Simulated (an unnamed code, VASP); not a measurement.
# MnCl2 in two plane-wave programs, part 2 of 3

One calculation is typed for both programs; each brings its own data sets and cutoff. How far apart do they land?  The structure shown is the end of the VASP relaxation below.

VASP 6.6.1 and the unnamed code.

So far: The starting structure; VASP: relaxation, r2SCAN.

## (3) the unnamed code: single point, r2SCAN

Level of this step: the unnamed code beside VASP: Kohn-Sham DFT, plane waves, r2SCAN (unnamed code).

The unnamed code runs on its default PAW (the set named soft_2) files.

The same cell, functional, mesh and smearing now go to the unnamed code, which takes its cutoff from its data sets.

File input.yaml:

```yaml
crystal:
  lattice:
    - [3.686, 0.0, 0.0]
    - [-1.843, 3.19216964, 0.0]
    - [0.0, 0.0, 23.735]
  atoms:
    - { symbol: Cl, position: [0.0, 0.0, 0.68130703] }
    - { symbol: Cl, position: [0.66666667, 0.33333333, 0.56474914] }
    - { symbol: Cl, position: [0.33333333, 0.66666667, 0.43525086] }
    - { symbol: Cl, position: [0.0, 0.0, 0.31869297] }
    - { symbol: Mn, position: [0.33333333, 0.66666667, 0.62295304], spin: 4.0 }
    - { symbol: Mn, position: [0.66666667, 0.33333333, 0.37704696], spin: 4.0 }
hamiltonian:
  xc: r2scan
  pseudopotentials: { kind: paw }
magnetization:
  spin_polarized: true
kpoints:
  mp_grid: { grid: [9, 9, 1] }
scf:
  occupations: { method: gaussian, width: 0.05 }
  n_extra_bands: 11
efield:
  axis: 3
  dipole_correction: true
  ramp_width: 0.04
output:
  forces: true
  eigenvalues: true
```

Command:

```
$ dft run input.yaml --threads 4 --pin off --max-ram 9216MiB --backend cpu --events-out ev --progress --plain --runs-dir out
```

Numbers of over 12 decimals in the logs are rounded to 6 here.

Output:

```text
scf.n_extra_bands = 11 over 29 filled bands (N_el = 58.0): the run solves 40 bands
Engine: dft, aarch64-unknown-linux-gnu
Pseudopotentials: kind: paw
Pseudopotential: Cl, paw, valence charge 7, recommended cutoff 500 eV (meta_gga), Cl.paw
Pseudopotential: Mn, paw, valence charge 15, recommended cutoff 500 eV (meta_gga), Mn.paw
Functional definition: r2SCAN
  parameter k0 = 0.174
  parameter k1 = 0.065
  parameter a1 = 4.9479
  exchange = r2scan_x(k0 = k0, k1 = k1, a1 = a1)
  correlation = r2scan_c
Crystal: 6 atoms, lattice volume = 279.274 Å³
Basis set: ecut = 500 eV, 7119 PW (Γ), exchange–correlation on 108×108×720 points (64 copies of the dense FFT grid, shifted against one another)
Bands: 40, of which v1, the nominal top of the filled ones, is band 29 counted from 1 (28 counted from 0)
Symmetry: 6 space group operations
k-points: 12 of 81 (time reversal used)
Non-local potential: Cl, projectors of the file, l = 0: 2, l = 1: 2, l = 2: 2
Non-local potential: Mn, projectors of the file, l = 0: 3, l = 1: 2, l = 2: 3, l = 3: 1
PAW form: soft (Blöchl's): semilocal exchange-correlation on the pseudo side does not see the compensation charge
PAW frozen core: Cl, regenerated for the run's functional (the file was generated under x = pbe(κ = 0.804, μ = 0.219515), c = pbe(β = 0.066725))
PAW frozen core: Mn, regenerated for the run's functional (the file was generated under x = pbe(κ = 0.804, μ = 0.219515), c = pbe(β = 0.066725))
PAW one-centre angular grid: Cl, 302 points (default); XC on 160 Gauss nodes
PAW one-centre angular grid: Mn, 590 points (default); XC on 160 Gauss nodes
Initial density: superposition of atomic densities (neutral atoms: chi_scale 0, normalization atom)
Starting moments: Σ|m| = 8 μB on 2 of 6 sites
Initial wavefunctions: pseudopotential atomic-orbital guess
Functional: x = r2scan, c = r2scan; τ floored in thin density (d = 2e-4 eV/Å³)
iter 1 solved again at ethr=2.49e-3 eV; its pass at ethr=3.10e-3 eV (dr2=1.44e0 eV) is discarded
SCF iter   1: F=—  HF=-12150.004954 eV  |F-HF|=—  |Δ(HF+E_count)|=         —  Δρ=4.07e-2 (↑4.07e-2 ↓2.61e-2)  dr2=1.48e0  dr2_τ=3.80e-2  dr2_m=2.60e0  M=10.000 μB ∫|m|=10.000 μB  β_m=1.00  ethr=2.49e-3  p=0.000 e·Å  D=5.81e-14 V/Å  ΔV_dip=-0.00 eV  dr2_dipole=2.26e-11  V_vac-E_F(+/−)=5.75/5.75 eV  ⟨swp⟩=2.2  Hψ=6410  notcnv=0
Mixer restart at iter 1: flushing history
efield: sawtooth ramp at fractional position 0.9800 (placed from the atoms, in the widest stretch of the axis that holds none; the zero of the levels goes with the place), width 0.0400; the density the first Hamiltonian is built on has a dipole p = 0.000 e·Å; the dipole correction subtracts the counter field D = 5.81e-14 V/Å, which shifts the + side's vacuum level by -0.00 eV against the − side's; the planar-averaged density in the ramp window peaks in size at 6.2e-7 e/Å³
preconditioner: auto → Resta (q_TF=auto, 2.100 Å⁻¹)  ε∞=2.8  [insulator: Δε(μ)=1.643 eV  Ē_g=10.631 eV  σ=0.050 eV  W_gap=1.00  n_scr=44 (ndim 8)  ℏωp=14.4 eV  f_vac=0.514  D(μ)=0.00/eV (n_scr^D=0)  ε∞_Penn≈2.8  vacuum switching on, ρ_ref=8.2e-3 e/Å³]
spin=Collinear: Resta preconditioning applied to the charge; magnetization (m = ρ↑ − ρ↓) channel mixes plain (no charge-response kernel on spin).
SCF iter   2: F=—  HF=-12149.870212 eV  |F-HF|=—  |Δ(HF+E_count)|=   1.35e-1  Δρ=8.42e-3 (↑7.45e-3 ↓8.42e-3)  dr2=5.95e-1  dr2_τ=1.25e-2  dr2_m=4.14e-3  M=10.000 μB ∫|m|=10.000 μB  β_m=1.00  ethr=2.49e-3  p=0.000 e·Å  D=6.78e-7 V/Å  ΔV_dip=-0.00 eV  dr2_dipole=4.20e-11  V_vac-E_F(+/−)=5.45/5.45 eV  ⟨swp⟩=2.2  Hψ=1981  notcnv=0  defer=18  κ⁻¹=1.0e0(r=1)
SCF iter   3: F=—  HF=-12150.885238 eV  |F-HF|=—  |Δ(HF+E_count)|=    1.02e0  Δρ=5.33e-3 (↑5.29e-3 ↓5.33e-3)  dr2=2.62e-1  dr2_τ=3.56e-3  dr2_m=7.93e-5  M=10.000 μB ∫|m|=10.001 μB  β_m=1.00  ethr=1.03e-3  p=-0.000 e·Å  D=-1.39e-7 V/Å  ΔV_dip=0.00 eV  dr2_dipole=7.19e-14  V_vac-E_F(+/−)=5.43/5.43 eV  ⟨swp⟩=2.6  Hψ=1445  notcnv=0  defer=22  κ⁻¹=2.6e-2(r=2)
SCF iter   4: F=—  HF=-12151.712922 eV  |F-HF|=—  |Δ(HF+E_count)|=         —  Δρ=1.81e-3 (↑1.81e-3 ↓1.46e-3)  dr2=1.58e-2  dr2_τ=3.22e-4  dr2_m=5.81e-4  M=10.000 μB ∫|m|=10.003 μB  β_m=1.00  ethr=4.51e-4  p=-0.000 e·Å  D=-3.46e-7 V/Å  ΔV_dip=0.00 eV  dr2_dipole=6.52e-13  V_vac-E_F(+/−)=5.44/5.44 eV  ⟨swp⟩=2.5  Hψ=2051  notcnv=0  defer=28  κ⁻¹=2.6e-2(r=2)
SCF iter   5: F=—  HF=-12151.730867 eV  |F-HF|=—  |Δ(HF+E_count)|=         —  Δρ=1.13e-3 (↑1.13e-3 ↓1.02e-3)  dr2=7.26e-3  dr2_τ=1.41e-4  dr2_m=5.09e-5  M=10.000 μB ∫|m|=10.003 μB  β_m=1.00  ethr=2.72e-5  p=-0.000 e·Å  D=-2.71e-7 V/Å  ΔV_dip=0.00 eV  dr2_dipole=6.54e-13  V_vac-E_F(+/−)=5.45/5.45 eV  ⟨swp⟩=2.1  Hψ=1330  notcnv=0  defer=37  κ⁻¹=2.6e-2(r=2)
SCF iter   6: F=—  HF=-12151.733656 eV  |F-HF|=—  |Δ(HF+E_count)|=   2.79e-3  Δρ=7.63e-4 (↑7.63e-4 ↓7.15e-4)  dr2=3.45e-3  dr2_τ=6.88e-5  dr2_m=1.28e-5  M=10.000 μB ∫|m|=10.002 μB  β_m=1.00  ethr=1.25e-5  p=-0.000 e·Å  D=-1.61e-7 V/Å  ΔV_dip=0.00 eV  dr2_dipole=5.13e-15  V_vac-E_F(+/−)=5.45/5.45 eV  ⟨swp⟩=1.2  Hψ=980  notcnv=0  defer=40  κ⁻¹=2.4e-4(r=3)
[...]
SCF iter  16: F=—  HF=-12151.737253 eV  |F-HF|=—  |Δ(HF+E_count)|=   2.09e-4  Δρ=1.60e-4 (↑1.45e-4 ↓1.60e-4)  dr2=2.14e-4  dr2_τ=2.18e-6  dr2_m=1.18e-5  M=0.000 μB ∫|m|=9.993 μB  β_m=0.30  ethr=9.45e-7  p=-0.000 e·Å  D=-1.83e-5 V/Å  ΔV_dip=0.00 eV  dr2_dipole=3.97e-9  V_vac-E_F(+/−)=5.40/5.40 eV  ⟨swp⟩=2.0  Hψ=1124  notcnv=0  defer=135  κ⁻¹=1.3e-5(r=5)
SCF iter  17: F=—  HF=-12151.737198 eV  |F-HF|=—  |Δ(HF+E_count)|=   5.52e-5  Δρ=3.36e-5 (↑2.44e-5 ↓3.36e-5)  dr2=3.75e-6  dr2_τ=8.51e-8  dr2_m=8.33e-7  M=0.000 μB ∫|m|=9.993 μB  β_m=0.30  ethr=3.70e-7  p=0.000 e·Å  D=6.40e-5 V/Å  ΔV_dip=-0.00 eV  dr2_dipole=3.55e-8  V_vac-E_F(+/−)=5.40/5.40 eV  ⟨swp⟩=2.0  Hψ=1512  notcnv=0  defer=135  κ⁻¹=1.6e-7(r=6)
SCF iter  18: F=—  HF=-12151.737202 eV  |F-HF|=—  |Δ(HF+E_count)|=         —  Δρ=2.25e-5 (↑1.75e-5 ↓2.25e-5)  dr2=1.83e-6  dr2_τ=5.70e-8  dr2_m=1.79e-7  M=0.000 μB ∫|m|=9.993 μB  ethr=6.47e-9  p=0.000 e·Å  D=3.48e-5 V/Å  ΔV_dip=-0.00 eV  dr2_dipole=1.19e-8  V_vac-E_F(+/−)=5.40/5.40 eV  ⟨swp⟩=2.1  Hψ=1276  notcnv=0  defer=134
Mixer restart at iter 18: flushing history
SCF iter  19: F=—  HF=-12151.736369 eV  |F-HF|=—  |Δ(HF+E_count)|=         —  Δρ=6.47e-6 (↑6.17e-6 ↓6.47e-6)  dr2=6.06e-7  dr2_τ=5.18e-9  dr2_m=4.43e-9  M=10.000 μB ∫|m|=10.002 μB  β_m=1.00  ethr=1.51e-8  p=0.000 e·Å  D=1.99e-8 V/Å  ΔV_dip=-0.00 eV  dr2_dipole=2.40e-15  V_vac-E_F(+/−)=5.42/5.42 eV  ⟨swp⟩=3.0  Hψ=1822  notcnv=0  defer=38
SCF iter  20: F=—  HF=-12151.736372 eV  |F-HF|=—  |Δ(HF+E_count)|=   2.89e-6  Δρ=4.81e-6 (↑4.54e-6 ↓4.81e-6)  dr2=3.11e-7  dr2_τ=3.39e-9  dr2_m=2.30e-9  M=10.000 μB ∫|m|=10.002 μB  β_m=1.00  ethr=1.04e-9  p=0.000 e·Å  D=2.13e-8 V/Å  ΔV_dip=-0.00 eV  dr2_dipole=3.27e-14  V_vac-E_F(+/−)=5.42/5.42 eV  ⟨swp⟩=2.1  Hψ=1563  notcnv=0  defer=38  κ⁻¹=1.0e0(r=1)
SCF iter  21: F=—  HF=-12151.736375 eV  |F-HF|=—  |Δ(HF+E_count)|=   2.78e-6  Δρ=2.81e-6 (↑2.81e-6 ↓2.69e-6)  dr2=9.34e-8  dr2_τ=8.47e-10  dr2_m=1.09e-10  M=10.000 μB ∫|m|=10.002 μB  β_m=1.00  ethr=5.35e-10  p=0.000 e·Å  D=6.82e-8 V/Å  ΔV_dip=-0.00 eV  dr2_dipole=1.70e-17  V_vac-E_F(+/−)=5.42/5.42 eV  ⟨swp⟩=2.0  Hψ=1654  notcnv=0  defer=38  κ⁻¹=7.1e-2(r=2)
SCF iter  22: F=—  HF=-12151.736376 eV  |F-HF|=—  |Δ(HF+E_count)|=   5.70e-7  Δρ=1.33e-6 (↑1.11e-6 ↓1.33e-6)  dr2=2.44e-8  dr2_τ=1.71e-10  dr2_m=1.10e-10  M=10.000 μB ∫|m|=10.002 μB  β_m=1.00  ethr=1.61e-10  p=0.000 e·Å  D=7.90e-8 V/Å  ΔV_dip=-0.00 eV  dr2_dipole=4.31e-14  V_vac-E_F(+/−)=5.42/5.42 eV  ⟨swp⟩=2.0  Hψ=1641  notcnv=0  defer=38  κ⁻¹=2.8e-2(r=3)
SCF iter  23: F=-12151.736376 eV  HF=-12151.736376 eV  |F-HF|=9.25e-9  |Δ(HF+E_count)|=   5.49e-8  Δρ=6.83e-7 (↑5.43e-7 ↓6.83e-7)  dr2=3.96e-9  dr2_τ=6.79e-11  dr2_m=5.58e-11  M=10.000 μB ∫|m|=10.002 μB  ethr=4.20e-11  p=0.000 e·Å  D=3.31e-8 V/Å  ΔV_dip=-0.00 eV  dr2_dipole=2.96e-15  V_vac-E_F(+/−)=5.42/5.42 eV  ⟨swp⟩=10.2  Hψ=4382  notcnv=0
SCF 1 converged in 23 iterations: F = -12151.736376 eV  dr2 = 3.96e-9
  greatest PAW one-centre occupation: 1.006 electrons in one spin orbital (limit 2), on the Mn atom at site 4 (counted from 0), in its partial waves of l = 1
this state was not tested for a lower state beside it, because the mixer in use, unlike msr1, does not test its closes by its own steps (another_mixer; see scf.mixing.algorithm and scf.lower_state_search)
SCF converged after 23 iterations
Magnetization: 10.0000 μB (34.0000 up, 24.0000 down)
Absolute magnetization: 10.0019 μB (∫|ρ↑−ρ↓|, with the PAW one-centre terms)
Spin contamination: 0.0133 ħ² per cell (⟨S²⟩ above its minimum at these occupations)
Per-site moments (μB) at R_I (Å): [(0.099656, 1.047391), (0.100145, 1.046590), (0.100145, 1.046590), (0.099656, 1.047391), (4.459961, 1.046590), (4.459961, 1.046590)]
Free energy (F): -12151.736376 eV
Harris-Foulkes:  -12151.736376 eV  (|F-HF|=9.25e-9)
Internal energy: -12151.736376 eV  (E = F + TS)
E sigma→0 (E₀):  -12151.736376 eV
Fermi energy:    0.083840 eV
Dipole field:    D = -0.000000 V/Å  (p = -0.000000 e·Å, saw-weighted, corrected)
Work function:   Φ+ = 5.4190 eV   Φ− = 5.4190 eV
Levels:          The Fermi level and band energies are counted from a zero that moves with the ramp; work functions are not
--- Per-component energies (eV) ---
  E_band       = -1201.261526
  E_kinetic    = 1239.547913
  E_local      = -37624.546529  (includes V_loc(G=0)·N_el)
  E_nonlocal   = 628.298716
  E_hartree    = 17998.652003
  E_xc         = -628.755457
  E_vxc        = -850.742164  (∫ρ·V_xc dr)
  E_paw        = -5306.372403  (= ΣΔE_a)
  E_vpaw       = -640.821103  (= ΣTr[D̂ρ^β])
  E_aug_tail   = 0.000134  (compensation charges beyond the density's cutoff)
  E_vtau       = 49.700017  (kinetic-family band-sum trace: ∫τ·v_τ [+ j·A + Jᵃ·Aᵃ] dr)
  E_efield     = 0.000000  (sawtooth field / dipole correction)
  E_vefield    = 0.000000  (∫n·V_field dr)
  E_ewald      = 11542.550962
  E_core_change = -1.111713  (= ΣΔE_core)
  E_smearing   = -0.000000  (= −TS)
  E_closure    = 0.000000  (closes the sum)
  Σ components = -12151.736376   (vs F -12151.736376, Δ=0.00e0)
--- Forces (eV/Å), atoms counted from 1 ---
  atom   1  Cl     0.00000000    -0.00000000     0.02075145
  atom   2  Cl     0.00000000     0.00000000     0.02027966
  atom   3  Cl    -0.00000000    -0.00000000    -0.02027937
  atom   4  Cl     0.00000000     0.00000000    -0.02075139
  atom   5  Mn     0.00000000    -0.00000000     0.01371687
  atom   6  Mn     0.00000000     0.00000000    -0.01371687
  max |Σ_I F_I| component: 3.44e-7 eV/Å
--- Band table (eV; the first three rows and the last of 24) ---
  k-point 0 ↑: bands = [... 25 lower, -3.3195, -3.3195, -3.3065, -3.1012, -3.0253, -1.3785, -1.3785, -1.3476, ... 7 higher]
  k-point 1 ↑: bands = [... 25 lower, -3.2629, -3.1671, -3.1325, -2.9438, -2.8375, -1.6064, -1.5738, -1.4340, ... 7 higher]
  k-point 2 ↑: bands = [... 25 lower, -3.3718, -3.0693, -3.0378, -2.9340, -2.8269, -1.9453, -1.7592, -1.5148, ... 7 higher]
  k-point 11 ↓: bands = [... 25 lower, 2.2259, 2.4177, 2.4252, 2.4266, 2.4266, 3.0549, 3.1277, 3.1277, ... 7 higher]
```

Elapsed: 31 s, on 4 threads of Arm Neoverse V2, shared host; peak memory 1.3 GiB; 1.9 min of CPU time.

## (4) Differences

Known differences besides the PAW data sets themselves: VASP keeps PBE cores, the unnamed code makes them for the functional; the data sets hold 58 valence electrons in the unnamed code (default PAW (the set named soft_2) files) and 42 in VASP; the cutoff is 500 eV in the unnamed code and 300 eV in VASP (PREC = Normal); site moments are counted in spheres of each program's own size. Total energies have different zeros and are not compared.

Compared:

```
              quantity  unnamed  VASP  difference
gap on the k mesh (eV)   2.864  2.869      -0.005
     total moment (μB)   10.00  10.00        0.00
    moment on Mn6 (μB)    4.46   4.53       -0.07
    moment on Mn5 (μB)    4.46   4.53       -0.07
    moment on Cl2 (μB)    0.10   0.09       +0.01
    moment on Cl3 (μB)    0.10   0.09       +0.01
    moment on Cl4 (μB)    0.10   0.09       +0.01
    moment on Cl1 (μB)    0.10   0.09       +0.01
```

At this near-relaxed geometry the largest component of a force difference is 6 meV/Å.

(Continued in part 3 of 3.)

[Lines on the potential files, build, host, timing and source positions are cut from VASP's logs without a mark.]

[Logs are printed without paths, hosts, clocks, repeated set-up lines and the standing remarks that a program may print on its own settings, such as how far it seeks lower states.]

[Hosts, paths, dates, database ids (printed as entryN), source tags and the programs' standing remarks are cut or masked in the printed files.]
